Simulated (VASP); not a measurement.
Wanted: the native input for a VASP 6.6.1 run.

- Task: single point
- Functional: PBE
- Potentials or basis: VASP PAW PBE potentials, release 64 (Co, Ni, S)
- Cutoff: 520 eV
- k mesh: 4 × 4 × 4
- Occupations: gaussian, width 0.1 eV
- Spin: no spin polarisation
- Dipole correction: no
- Further INCAR settings: ALGO = Fast; EDIFF = 1e-06; NBANDS = 65

The structure of Co2NiS4 lies in POSCAR:

```
Co2NiS4
1.0
    0.0000000000      4.6456950000      4.6456950000
    4.6456950000      0.0000000000      4.6456950000
    4.6456950000      4.6456950000      0.0000000000
Co Ni S
4 2 8
Direct
    0.1250000000      0.6250000000      0.1250000000
    0.1250000000      0.1250000000      0.6250000000
    0.1250000000      0.1250000000      0.1250000000
    0.6250000000      0.1250000000      0.1250000000
    0.7500000000      0.7500000000      0.7500000000
    0.5000000000      0.5000000000      0.5000000000
    0.8839160000      0.3482520000      0.8839160000
    0.3660840000      0.3660840000      0.9017480000
    0.3660840000      0.3660840000      0.3660840000
    0.9017480000      0.3660840000      0.3660840000
    0.8839160000      0.8839160000      0.8839160000
    0.3482520000      0.8839160000      0.8839160000
    0.3660840000      0.9017480000      0.3660840000
    0.8839160000      0.8839160000      0.3482520000
```

The cell comes from a database or a generator and needn't be the stable form of this composition.

The input as run:

INCAR

```
SYSTEM = Co2NiS4
PREC = Accurate
ENCUT = 520
EDIFF = 1E-6
ISMEAR = 0
SIGMA = 0.1
LREAL = .FALSE.
LASPH = .TRUE.
NELM = 100
ALGO = Fast
ISIF = 2
LWAVE = .FALSE.
LCHARG = .FALSE.
GGA = PE
NBANDS = 65
```

KPOINTS

```
Automatic mesh
0
G
  4 4 4
  0 0 0
```

Potentials or basis: VASP PAW PBE potentials, release 64 (Co, Ni, S).

The run is started by

```sh
$ cat potpaw_PBE.64/Co/POTCAR potpaw_PBE.64/Ni/POTCAR potpaw_PBE.64/S/POTCAR > POTCAR
$ mpirun -np 1 vasp_std > vasp.out
```

It gave:

| Item | Value |
| --- | --- |
| Pressure | 2.1 GPa |
| Largest force | 0.087 eV/Å |
| Band gap on the k mesh | none (metal or under the smearing width) |

Caveat: the run has no spin polarisation.

Run time: 110 s on 1 thread of Intel(R) Xeon(R) 6975P-C (Granite Rapids), with other jobs on the host, peak memory 0.4 GiB.
